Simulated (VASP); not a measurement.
Input of a VASP 6.6.1 run:

INCAR

```
ALGO = Normal
EDIFF = 1E-6
ENCUT = 520
GGA = PE
ISIF = 2
ISMEAR = 0
LASPH = True
LCHARG = False
LREAL = False
LWAVE = False
NBANDS = 26
NELM = 100
PREC = Accurate
SIGMA = 0.1
```

File KPOINTS:

```
k-points
0
Gamma
  6 6 6
```

File POSCAR:

```
KFe2S2
1.0
   -1.8399580066      1.8399580066      6.4060483456
    1.8399580066     -1.8399580066      6.4060483456
    1.8399580066      1.8399580066     -6.4060483456
K Fe S
1 2 2
Direct
    0.0000000000      0.0000000000      0.0000000000
    0.7500000000      0.2500000000      0.5000000000
    0.2500000000      0.7500000000      0.5000000000
    0.6580024989      0.6580024989      0.0000000000
    0.3419975011      0.3419975011      0.0000000000
```

Potentials or basis: VASP PAW PBE potentials, release 64 (K_sv, Fe, S).

Command:

```sh
$ cat potpaw_PBE.64/K_sv/POTCAR potpaw_PBE.64/Fe/POTCAR potpaw_PBE.64/S/POTCAR > POTCAR
$ mpirun -np 1 vasp_std > vasp.out
```

Q: Predict the pressure.

A: 0.4 GPa.

Q: Estimate the largest force.

A: 0.041 eV/Å.

Q: What does it give for the band gap on the k mesh?

A: Zero (an odd number of electrons rules out a gap without spin polarisation).

Forces on the atoms (eV/Å):
```
K    0.000  0.000  0.000
Fe   0.000  0.000  0.000
Fe   0.000  0.000  0.000
S    0.000  0.000 -0.041
S    0.000  0.000  0.041
```

Caveat: the run has no spin polarisation. With open d or f shells a metallic result of PBE can be an artefact of self-interaction; +U or a hybrid may open a gap.

Run time: the PBE single point behind this (5 atoms in its input) took 2.3 min (wall time) on one MPI rank of Intel Xeon 6975P-C (Granite Rapids). The host was shared, so the time is rough.
